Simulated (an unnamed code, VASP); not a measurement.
**Cross-check of Ca (fcc) between VASP and the unnamed code**

Aim: how closely do two programs agree when they are given the same cell, functional and k mesh? The cell is taken from a series of runs on this material, whose earlier steps may have relaxed, scaled, displaced or heated it; both programs get it as it stands.

Program: the unnamed code. Level of theory: plane waves, with VASP 6.6.1 beside it; B3LYP. Results are calculated unless marked as measured.

## 1. Set-up

The structure is cubic, space group Fm-3m (No. 225). The conventional cell has a = 5.455 Å, b = 5.455 Å, c = 5.455 Å, α = 90.00°, β = 90.00°, γ = 90.00°. Nearest to Ca lie 12 Ca at 3.86 Å.

## 2. VASP: single point, B3LYP

With cell and atoms fixed, the geometry can't cause a difference; cores, projectors, grids and the points listed under the comparison can.

Lines of VASP's logs that name or quote its potential files are left out.

The run reads the wave functions of an earlier VASP run, which isn't shown here.

INCAR reads:

```
SYSTEM = Ca
PREC = Accurate
ENCUT = 400
EDIFF = 1E-06
NELM = 100
ISMEAR = -1
SIGMA = 0.05
LREAL = .FALSE.
ALGO = Normal
LHFCALC = .TRUE.
AEXX = 0.2
GGA = B3
AGGAX = 0.72
AGGAC = 0.81
ALDAC = 0.19
LASPH = .TRUE.
NBANDS = 11
PRECFOCK = Fast
LORBIT = 11
LWAVE = .FALSE.
LCHARG = .FALSE.
KPAR = 8
ISIF = 2
```

POSCAR reads:

```
Ca
1.0
    0.0000000000      2.7274873885      2.7274873885
    2.7274873885      0.0000000000      2.7274873885
    2.7274873885      2.7274873885      0.0000000000
Ca
1
Direct
    0.0000000000      0.0000000000      0.0000000000
```

KPOINTS reads:

```
Automatic mesh
0
Gamma
7 7 7
0 0 0
```

PAW data sets: Ca_sv (PBE family, release 64).

On the command line:

```
$ mpirun -np 8 vasp_std
```

Numbers of over 12 decimals in the logs are rounded to 6 here.

Output:

```text
[banner, memory and clock lines left out]
running    8 mpi-ranks, on    1 nodes
 distrk:  each k-point on    1 cores,    8 groups
 distr:  one band on    1 cores,    1 groups

 POSCAR found type information on POSCAR Ca
 POSCAR found :  1 types and       1 ions
|                                                                             |
|           W    W    AA    RRRRR   N    N  II  N    N   GGGG   !!!           |
|           W    W   A  A   R    R  NN   N  II  NN   N  G    G  !!!           |
|           W    W  A    A  R    R  N N  N  II  N N  N  G       !!!           |
|           W WW W  AAAAAA  RRRRR   N  N N  II  N  N N  G  GGG   !            |
|           WW  WW  A    A  R   R   N   NN  II  N   NN  G    G                |
|           W    W  A    A  R    R  N    N  II  N    N   GGGG   !!!           |
|                                                                             |
|     For optimal performance we recommend to set                             |
|       NCORE = 2 up to number-of-cores-per-socket                            |
|     NCORE specifies how many cores store one orbital (NPAR=cpu/NCORE).      |
|     This setting can greatly improve the performance of VASP for DFT.       |
|     The default, NCORE=1 might be grossly inefficient on modern             |
|     multi-core architectures or massively parallel machines. Do your        |
|     Unfortunately you need to use the default for GW and RPA                |
|     calculations (for HF NCORE is supported but not extensively tested      |
|     yet).                                                                   |
|                                                                             |

|                                                                             |
|               ----> ADVICE to this user running VASP <----                  |
|                                                                             |
|     You enforced a specific xc type in the INCAR file but a different       |
|     [... a line on the potential file left out ...]
|     I HOPE YOU KNOW WHAT YOU ARE DOING!                                     |
|                                                                             |

 LDA part: xc-table for (Slater(with rela. corr.)+VWN3), standard interpolation
 found WAVECAR, reading the header
 POSCAR, INCAR and KPOINTS ok, starting setup
 FFT: planning ... GRIDC
 FFT: planning ... GRID_SOFT
 FFT: planning ... GRID
 reading WAVECAR
 the WAVECAR file was read successfully
 initial charge from wavefunction
 entering main loop
       N       E                     dE             d eps       ncg     rms          rms(c)
DAV:   1    -0.122635003308E+01   -0.12264E+01   -0.15134E-01   448   0.359E+00    0.138E-01
DAV:   2    -0.123107186942E+01   -0.47218E-02   -0.59213E-03   556   0.475E-01    0.951E-02
DAV:   3    -0.123090403182E+01    0.16784E-03   -0.86824E-04   541   0.215E-01    0.639E-02
DAV:   4    -0.123084641569E+01    0.57616E-04   -0.19580E-04   514   0.987E-02    0.440E-02
DAV:   5    -0.123083198636E+01    0.14429E-04   -0.43130E-05   534   0.391E-02    0.290E-02
DAV:   6    -0.123082890977E+01    0.30766E-05   -0.11582E-05   520   0.174E-02    0.187E-02
DAV:   7    -0.123082882914E+01    0.80630E-07   -0.37521E-06   528   0.938E-03
   1 F= -.12308288E+01 E0= -.12306155E+01  d E =-.426688E-03
```

Hardware: 8 MPI ranks of AMD EPYC 9R45 (Zen 5), shared host.

OUTCAR, selected parts (step 2):

```text
ion  position               nearest neighbor table
   1  0.000  0.000  0.000-

  LATTYP: Found a face centered cubic cell.
 ALAT       =     5.4549747770

 Subroutine GETGRP returns: Found 48 space group operations
 (whereof 48 operations were pure point group operations)

The static configuration has the point symmetry O_h .

 Found     20 irreducible k-points:

   k-points           NKPTS =     20   k-points in BZ     NKDIM =    343   number of bands    NBANDS=     11

   dimension x,y,z NGX =    28 NGY =   28 NGZ =   28
   dimension x,y,z NGXF=    56 NGYF=   56 NGZF=   56

   ENCUT  =  400.0 eV  29.40 Ry    5.42 a.u.   6.29  6.29  6.29*2*pi/ulx,y,z

   NELECT =      10.0000    total number of electrons

 k-points in reciprocal lattice and weights: Automatic mesh
   0.00000000  0.00000000  0.00000000       0.003
   0.14285714  0.00000000  0.00000000       0.023
   0.28571429  0.00000000  0.00000000       0.023
   0.42857143  0.00000000  0.00000000       0.023
   0.14285714  0.14285714  0.00000000       0.017
   0.28571429  0.14285714  0.00000000       0.070
   0.42857143  0.14285714  0.00000000       0.070
  -0.42857143  0.14285714  0.00000000       0.070
  -0.28571429  0.14285714  0.00000000       0.070
[...]
-0.42857143  0.42857143  0.14285714       0.070
  -0.28571429  0.42857143  0.14285714       0.070

  exchange ACFDT corr.  =         0.00000000  see jH, gK, PRB 81, 115126

 average (electrostatic) potential at core
       1 -44.3739

 E-fermi :   2.4404

 k-point     1 :       0.0000    0.0000    0.0000
  band No.  band energies     occupation
      1     -42.8703      2.00000
      2     -22.6870      2.00000
      3     -22.6870      2.00000
      4     -22.6870      2.00000
      5      -2.6874      2.00000
      6       5.6161      0.00000
      7       5.6161      0.00000
      8       5.6161      0.00000
      9       6.7977      0.00000
     10       6.7977      0.00000
    ...

 k-point     2 :       0.1429    0.0000    0.0000
  band No.  band energies     occupation
      1     -42.8671      2.00000
      2     -22.7195      2.00000
      3     -22.6912      2.00000
      4     -22.6912      2.00000
      5      -2.2797      2.00000
      6       5.2043      0.00000
      7       5.7355      0.00000
      8       5.7355      0.00000
      9       6.6971      0.00000
     10       6.6971      0.00000
    ...

 k-point     3 :       0.2857    0.0000    0.0000
  band No.  band energies     occupation
      1     -42.8599      2.00000
      2     -22.7913      2.00000
      3     -22.7007      2.00000
      4     -22.7007      2.00000
      5      -1.1298      2.00000
      6       4.2483      0.00000
      7       5.7002      0.00000
      8       5.7002      0.00000
      9       6.9234      0.00000
     10       6.9234      0.00000
    ...

  Total        0.3355113      0.3355113      0.3355113     -0.0000000     -0.0000000      0.0000000
  in kB       13.2464490     13.2464490     13.2464490     -0.0000000     -0.0000000      0.0000000
  external PRESSURE =      13.2464490 kB  Pullay stress =       0.0000000 kB

  energy-cutoff  :      400.00
  volume of cell :       40.58
      direct lattice vectors                 reciprocal lattice vectors
     0.000000000  2.727487389  2.727487389    -0.183318904  0.183318904  0.183318904
     2.727487389  0.000000000  2.727487389     0.183318904 -0.183318904  0.183318904
     2.727487389  2.727487389  0.000000000     0.183318904  0.183318904 -0.183318904

 POSITION                                       TOTAL-FORCE (eV/Angst)
 -----------------------------------------------------------------------------------
      0.00000      0.00000      0.00000         0.000000      0.000000      0.000000
 -----------------------------------------------------------------------------------
    total drift:                                0.000000      0.000000      0.000000

  FREE ENERGIE OF THE ION-ELECTRON SYSTEM (eV)
  ---------------------------------------------------
  free  energy   TOTEN  =        -1.2308288291 eV

  energy  without entropy=       -1.2304021413  energy(sigma->0) =       -1.23061549

 total charge
# of ion       s       p       d       tot
------------------------------------------
    1        2.088   5.836   0.138   8.062

[... 3 further parts left out ...]
```

The k-mesh is coarse for a metal.

The run ends at a pressure of 1.32 GPa.

## 3. The unnamed code: single point, B3LYP

The unnamed code runs on its PAW soft_1 files.

The same cell, functional (in two slightly different forms), mesh and smearing now go to the unnamed code.

input.yaml reads:

```yaml
crystal:
  lattice:
    - [0.0, 2.7274873885, 2.7274873885]
    - [2.7274873885, 0.0, 2.7274873885]
    - [2.7274873885, 2.7274873885, 0.0]
  atoms:
    - { symbol: Ca, position: [0.0, 0.0, 0.0] }
basis:
  ecutwfc: 420
  xc_grid: 2
hamiltonian:
  xc: b3lyp
  pseudopotentials: { kind: paw, paw: { folder: soft_1 } }
kpoints:
  mp_grid: { grid: [7, 7, 7] }
scf:
  occupations: { method: fermi_dirac, width: 0.05 }
  max_iter: 150
output:
  forces: true
  stress: true
checkpoint:
  write: "../Ca.b3lyp.run"
  compress: false
  write_wavefunctions: false
  write_every: 100000
```

On the command line:

```
$ dft run input.yaml --threads 4 --pin off --max-ram 13189MiB --backend cpu --events-out ev --progress --plain --runs-dir out
```

Output:

```text
Warning: output.stress: scf.convergence.dr2_threshold = 1e-7 eV (the SCF's general default) is looser than the 1e-10 eV advised for a printed stress (1e-10 eV for each atom of the cell: 1). What an SCF threshold leaves in a stress goes as its square root, and in the free energy as the threshold itself, and one threshold admits the most on a small cell: [figures from the program's tests cut] Set scf.convergence.dr2_threshold to 1e-10 eV or tighter. The threshold is an SCF's pass mark: one that does not reach it within its budget of iterations ends unconverged, or closes short of it on a stop that the run arms, and scf.convergence.dr2_threshold's page says what that costs each kind of run
Warning: output.stress: scf.exx.energy_threshold = 1e-6 eV is looser than the 1e-8 eV advised for a stress under a hybrid functional (1e-8 eV for each atom of the cell: 1). Every SCF of the exchange loop can meet its threshold on dr2 while the loop round them stops early: no threshold on dr2 bounds what that leaves in the stress. Set scf.exx.energy_threshold to 1e-8 eV or tighter. The threshold is the loop's pass mark: a loop that does not reach it within its budget of cycles ends unconverged, and scf.exx.energy_threshold's page has the law
Engine: dft, aarch64-unknown-linux-gnu
Pseudopotentials: kind: paw
Pseudopotential: Ca, paw, valence charge 10, recommended cutoff 420 eV (normal), soft_1/Ca.paw
Functional definition: B3LYP
  parameter a0 = 0.2
  parameter ax = 0.72
  parameter ac = 0.81
  exchange = (1 - a0 - ax)*slater_x + ax*b88_x + a0*exact_x
  correlation = (1 - ac)*vwn_rpa_c + ac*lyp_c
Crystal: 1 atoms, lattice volume = 40.581 Å³
Basis set: ecut = 420 eV, 821 PW (Γ), exchange–correlation on 54×54×54 points (8 copies of the dense FFT grid, shifted against one another)
Bands: 9, of which v1, the nominal top of the filled ones, is band 5 counted from 1 (4 counted from 0)
Symmetry: 48 space group operations
Space group: Fm-3m (ITA 225), of the structure as read, at distance tolerance 3.4e-5 Å
k-points: 20 of 343
Non-local potential: Ca, projectors of the file, l = 0: 3, l = 1: 2, l = 2: 2
PAW form: soft (Blöchl's): semilocal exchange-correlation on the pseudo side does not see the compensation charge
PAW frozen core: Ca, regenerated for the run's functional, and the local potential with it (the file was generated under x = pbe(κ = 0.804, μ = 0.219515), c = pbe(β = 0.066725))
PAW one-centre angular grid: Ca, 110 points (default); XC on 64 Gauss nodes
Initial density: superposition of atomic densities (chi_scale 0.1, normalization cell)
Initial wavefunctions: pseudopotential atomic-orbital guess
Functional: x = 0.1 slater + 0.9 b88, c = 0.19 vwn_rpa + 0.81 lyp, warm-up for x = 0.08 slater + 0.72 b88 + 0.2 exact, c = 0.19 vwn_rpa + 0.81 lyp
iter 1 solved again at ethr=1.89e-4 eV; its pass at ethr=1.00e-1 eV (dr2=1.89e-2 eV) is discarded
SCF iter   1: F=—  HF=-1821.582819 eV  |F-HF|=—  |Δ(HF+E_count)|=         —  Δρ=6.55e-3  dr2=2.12e-2  ethr=1.89e-4  ⟨swp⟩=7.7  Hψ=1375  notcnv=0
preconditioner: auto → none  [insulator: Δε(μ)=0.203 eV  Ē_g=3.393 eV  σ=0.050 eV  W_gap=0.53  n_scr=8 (ndim 8)  ℏωp=8.2 eV  f_vac=0.000  D(μ)=1.88/eV (n_scr^D=14)]
SCF iter   2: F=—  HF=-1821.580253 eV  |F-HF|=—  |Δ(HF+E_count)|=   2.57e-3  Δρ=3.12e-3  dr2=3.48e-3  ethr=1.89e-4  ⟨swp⟩=3.9  Hψ=571  notcnv=0
SCF iter   3: F=—  HF=-1821.583660 eV  |F-HF|=—  |Δ(HF+E_count)|=   3.41e-3  Δρ=1.25e-3  dr2=7.75e-4  ethr=3.48e-5  ⟨swp⟩=3.0  Hψ=344  notcnv=0
iter 4 solved again at ethr=7.65e-8 eV; its pass at ethr=7.75e-6 eV (dr2=7.65e-6 eV) is discarded
SCF iter   4: F=—  HF=-1821.584622 eV  |F-HF|=—  |Δ(HF+E_count)|=   9.62e-4  Δρ=1.11e-4  dr2=7.90e-6  ethr=7.65e-8  ⟨swp⟩=4.6  Hψ=745  notcnv=0
SCF iter   5: F=—  HF=-1821.584624 eV  |F-HF|=—  |Δ(HF+E_count)|=   1.95e-6  Δρ=1.34e-5  dr2=1.08e-7  ethr=7.65e-8  ⟨swp⟩=3.6  Hψ=334  notcnv=0
SCF iter   6: F=—  HF=-1821.584624 eV  |F-HF|=—  |Δ(HF+E_count)|=   1.73e-7  Δρ=3.10e-6  dr2=5.13e-9  ethr=1.08e-9  ⟨swp⟩=4.5  Hψ=410  notcnv=0
SCF iter   7: F=-1821.584624 eV  HF=-1821.584624 eV  |F-HF|=1.10e-10  |Δ(HF+E_count)|=   2.29e-9  Δρ=6.32e-7  dr2=1.73e-10  ethr=5.13e-11  ⟨swp⟩=4.1  Hψ=429  notcnv=0
SCF 1 converged in 7 iterations: F = -1821.584624 eV  dr2 = 1.73e-10
  greatest PAW one-centre occupation: 0.996 electrons in one spin orbital (limit 2), on the Ca atom at site 0 (counted from 0), in its partial waves of l = 0
Initial density: handed on by an earlier stage of this run
Initial wavefunctions: those handed on with the density
Functional: x = 0.08 slater + 0.72 b88 + 0.2 exact, c = 0.19 vwn_rpa + 0.81 lyp
Frozen-core exchange: fock
iter 1 solved again at ethr=2.30e-5 eV; its pass at ethr=1.00e-1 eV (dr2=2.30e-3 eV) is discarded
[...]
eigensolver tolerance schedule calibrated: the retry pair's looser diagonalisation under-reported the residual by θ = 0.63 (0.17/decade); ethr = c·dr2/N_el runs at the constant in force after the calibration composes with the one it found (an armed cap, an earlier calibration), c = 3.4e-2
preconditioner: auto → none  [insulator: Δε(μ)=0.243 eV  Ē_g=4.830 eV  σ=0.050 eV  W_gap=0.84  n_scr=8 (ndim 8)  ℏωp=8.2 eV  f_vac=0.000  D(μ)=0.42/eV (n_scr^D=0)]
[...]
SCF 2 converged in 4 iterations: F = -1822.767920 eV  dr2 = 7.19e-8
hybrid outer 1: dexx = +1.089e-2 eV, tail = 8.49e-3 eV
Frozen-core exchange: fock
[...]
preconditioner: auto → none  [insulator: Δε(μ)=0.444 eV  Ē_g=4.804 eV  σ=0.050 eV  W_gap=0.98  n_scr=8 (ndim 8)  ℏωp=8.2 eV  f_vac=0.000  D(μ)=0.07/eV (n_scr^D=0)]
[...]
SCF 3 stopped early in 3 iterations: F = -1822.782644 eV  dr2 = 1.94e-5
hybrid outer 2: dexx = +1.018e-3 eV, tail = 5.16e-4 eV, Δε = 1.78e-1 eV (about 1.44e-2 eV left of the loop's levels)
Frozen-core exchange: fock
[...]
preconditioner: auto → none  [insulator: Δε(μ)=0.498 eV  Ē_g=4.798 eV  σ=0.050 eV  W_gap=0.99  n_scr=8 (ndim 8)  ℏωp=8.2 eV  f_vac=0.000  D(μ)=0.04/eV (n_scr^D=0)]
[...]
SCF iter   3: F=—  HF=-1822.782660 eV  |F-HF|=—  |Δ(HF+E_count)|=   1.53e-6  Δρ=1.80e-5  dr2=2.08e-6  ethr=2.17e-8  ⟨swp⟩=3.4  Hψ=337  notcnv=0
SCF iter   4: F=—  HF=-1822.782690 eV  |F-HF|=—  |Δ(HF+E_count)|=   3.02e-5  Δρ=1.04e-5  dr2=3.17e-7  ethr=1.44e-9  ⟨swp⟩=4.6  Hψ=443  notcnv=0  defer=3
SCF iter   5: F=—  HF=-1822.782690 eV  |F-HF|=—  |Δ(HF+E_count)|=   1.47e-9  Δρ=3.90e-6  dr2=2.40e-7  ethr=9.24e-10  ⟨swp⟩=2.1  Hψ=307  notcnv=0
SCF iter   6: F=—  HF=-1822.782691 eV  |F-HF|=—  |Δ(HF+E_count)|=   7.45e-7  Δρ=6.41e-6  dr2=7.64e-8  ethr=1.14e-10  ⟨swp⟩=5.1  Hψ=494  notcnv=0  defer=1
SCF iter   7: F=—  HF=-1822.782691 eV  |F-HF|=—  |Δ(HF+E_count)|=   3.14e-9  Δρ=2.48e-6  dr2=4.64e-8  ethr=1.14e-10  ⟨swp⟩=2.5  Hψ=298  notcnv=0  defer=1
Mixer restart at iter 7: flushing history
SCF iter   8: F=—  HF=-1822.782691 eV  |F-HF|=—  |Δ(HF+E_count)|=   1.25e-7  Δρ=2.85e-6  dr2=1.45e-8  ethr=4.67e-11  ⟨swp⟩=4.5  Hψ=405  notcnv=0  defer=2
SCF iter   9: F=-1822.782691 eV  HF=-1822.782691 eV  |F-HF|=2.93e-11  |Δ(HF+E_count)|=   2.29e-8  Δρ=1.48e-6  dr2=2.80e-9  ethr=4.67e-11  ⟨swp⟩=4.0  Hψ=396  notcnv=0  defer=2
SCF 4 converged in 9 iterations: F = -1822.782691 eV  dr2 = 2.80e-9
  Residual-converged pass: ⟨swp⟩=2.8  Hψ=299  notcnv=0  max |occ|·‖R‖ = 2.4e-6 eV (tolerance 2.4e-6 eV)  dr2=2.79e-9  dr2_onsite=5.27e-11  max |Δocc| = 2.8e-13
hybrid outer 3: dexx = +8.813e-6 eV, tail = 2.03e-6 eV, Δε = 8.18e-3 eV (about 1.62e-4 eV left of the loop's levels)
Frozen-core exchange: fock
SCF iter   1: F=—  HF=-1822.782691 eV  |F-HF|=—  |Δ(HF+E_count)|=         —  Δρ=1.69e-6  dr2=2.10e-9  ethr=1.33e-9  ⟨swp⟩=5.1  Hψ=468  notcnv=0
preconditioner: auto → none  [insulator: Δε(μ)=0.498 eV  Ē_g=4.800 eV  σ=0.050 eV  W_gap=0.99  n_scr=8 (ndim 8)  ℏωp=8.2 eV  f_vac=0.000  D(μ)=0.04/eV (n_scr^D=0)]
SCF iter   2: F=-1822.782691 eV  HF=-1822.782691 eV  |F-HF|=1.69e-10  |Δ(HF+E_count)|=   1.12e-9  Δρ=1.06e-6  dr2=8.33e-10  ethr=1.85e-11  ⟨swp⟩=2.8  Hψ=307  notcnv=0  defer=3
SCF 5 converged in 2 iterations: F = -1822.782691 eV  dr2 = 8.33e-10
  Residual-converged pass: ⟨swp⟩=2.5  Hψ=286  notcnv=0  max |occ|·‖R‖ = 2.3e-6 eV (tolerance 2.4e-6 eV)  dr2=8.36e-10  dr2_onsite=5.85e-12  max |Δocc| = 5.6e-13
hybrid outer 4: dexx = +1.150e-9 eV, tail = 1.68e-9 eV, Δε = 4.43e-5 eV (about 3.06e-5 eV left of the loop's levels), ΔF = 6.78e-30 eV/Å (tail inf)
hybrid SCF converged: 4 outer / 18 inner (+7 warm-up), last move |dexx| = 1.15e-9 eV, tail = 1.68e-9 eV
Stability not checked: this state was not tested for a lower state beside it, because the functional holds exact exchange (a hybrid, or Hartree-Fock), whose exchange loop this test does not read (fock_operator; see scf.lower_state_search)
Free energy (F): -1822.782691 eV
Frozen-core exchange: fock
Harris-Foulkes:  -1822.782691 eV  (|F-HF|=1.69e-10)
Internal energy: -1822.782054 eV  (E = F + TS)
E sigma→0 (E₀):  -1822.782372 eV
Entropy (-TS):   -0.000637 eV (-0.637 meV/atom)
Fermi energy:    5.558025 eV
--- Per-component energies (eV) ---
  E_band       = -190.161948
  E_kinetic    = 251.494225
  E_local      = -838.732975  (includes V_loc(G=0)·N_el)
  E_nonlocal   = 91.099094
  E_hartree    = 276.517300
  E_xc         = -103.175282
  E_vxc        = -127.408047  (∫ρ·V_xc dr)
  E_exx        = -25.519227  (= α·E_x^exact, valence–valence)
  E_paw        = -869.245380  (= ΣΔE_a)
  E_vpaw       = -68.610425  (= ΣTr[D̂ρ^β])
  E_aug_tail   = -0.000004  (compensation charges beyond the density's cutoff)
  E_ewald      = -605.139264
  E_core_change = -0.080540  (= ΣΔE_core)
  E_smearing   = -0.000637  (= −TS)
  E_closure    = -0.000001  (closes the sum)
  Σ components = -1822.782691   (vs F -1822.782691, Δ=-2.27e-13)
--- Forces (eV/Å), atoms counted from 1 ---
  atom   1  Ca     0.00000000    -0.00000000    -0.00000000
  max |Σ_I F_I| component: 6.84e-30 eV/Å
--- Stress (GPa, compression-positive) ---
        1.340130      -0.000000       0.000000
       -0.000000       1.340130       0.000000
       -0.000000      -0.000000       1.340130
  P = ⅓ Tr σ = 1.3401 GPa (13.401 kbar)
--- Band table (eV; the first three rows and the last of 20) ---
  k-point 0: bands = ["-39.8199", "-19.5915", "-19.5915", "-19.5915", "0.4342", "8.7342", "8.7342"]
  k-point 1: bands = ["-39.8167", "-19.6239", "-19.5957", "-19.5957", "0.8354", "8.3216", "8.8529"]
  k-point 2: bands = ["-39.8095", "-19.6951", "-19.6051", "-19.6051", "1.9886", "7.3691", "8.8178"]
  k-point 19: bands = ["-39.7981", "-19.7047", "-19.6956", "-19.6448", "5.8048", "6.5752", "6.7803"]
  guard bands above this table: 2 of the run's 9 bands. The solve was not asked for them (output.publish_guard_bands: true or output.eigenvalues: true publishes all)
```

Run time: 16 s. Hardware: 4 threads of Arm Neoverse N1, shared host; peak memory 0.93 GiB.

The run ends at a pressure of 1.34 GPa.

## 4. Differences

Known differences besides the potentials themselves: exact exchange at q = 0 is treated differently, which shows on coarse meshes; VASP keeps PBE cores, the unnamed code makes them for the functional; the cutoff is 420 eV in the unnamed code and 400 eV in VASP; VASP's log shows a relativistic correction to its local exchange, the unnamed code's none; VASP takes a coarser grid for exact exchange (PRECFOCK = Fast). Total energies have different zeros and are not compared.

Both answers:

| quantity | unnamed code | VASP | difference |
| --- | --- | --- | --- |
| pressure (GPa) | 1.34 | 1.32 | +0.02 |

## 5. Summary of results

| Property | Result |
| --- | --- |
| difference in pressure (single point, B3LYP) | 0.015 GPa |

What this shows: The difference in pressure is 0.015 GPa (single point, B3LYP), within the 1 GPa picked in this series as the mark of a large difference. How closely two codes agree says nothing of how well the functional describes the real material.

[Lines on the potential files, build, host, timing and source positions are cut from VASP's logs without a mark.]

[Logs are printed without paths, hosts, clocks, repeated set-up lines and the standing remarks that a program may print on its own settings, such as how far it seeks lower states.]

[Hosts, paths, dates, database ids (printed as entryN), source tags and the programs' standing remarks are cut or masked in the printed files.]

[VASP runs that did not converge can be left out without a line of their own.]
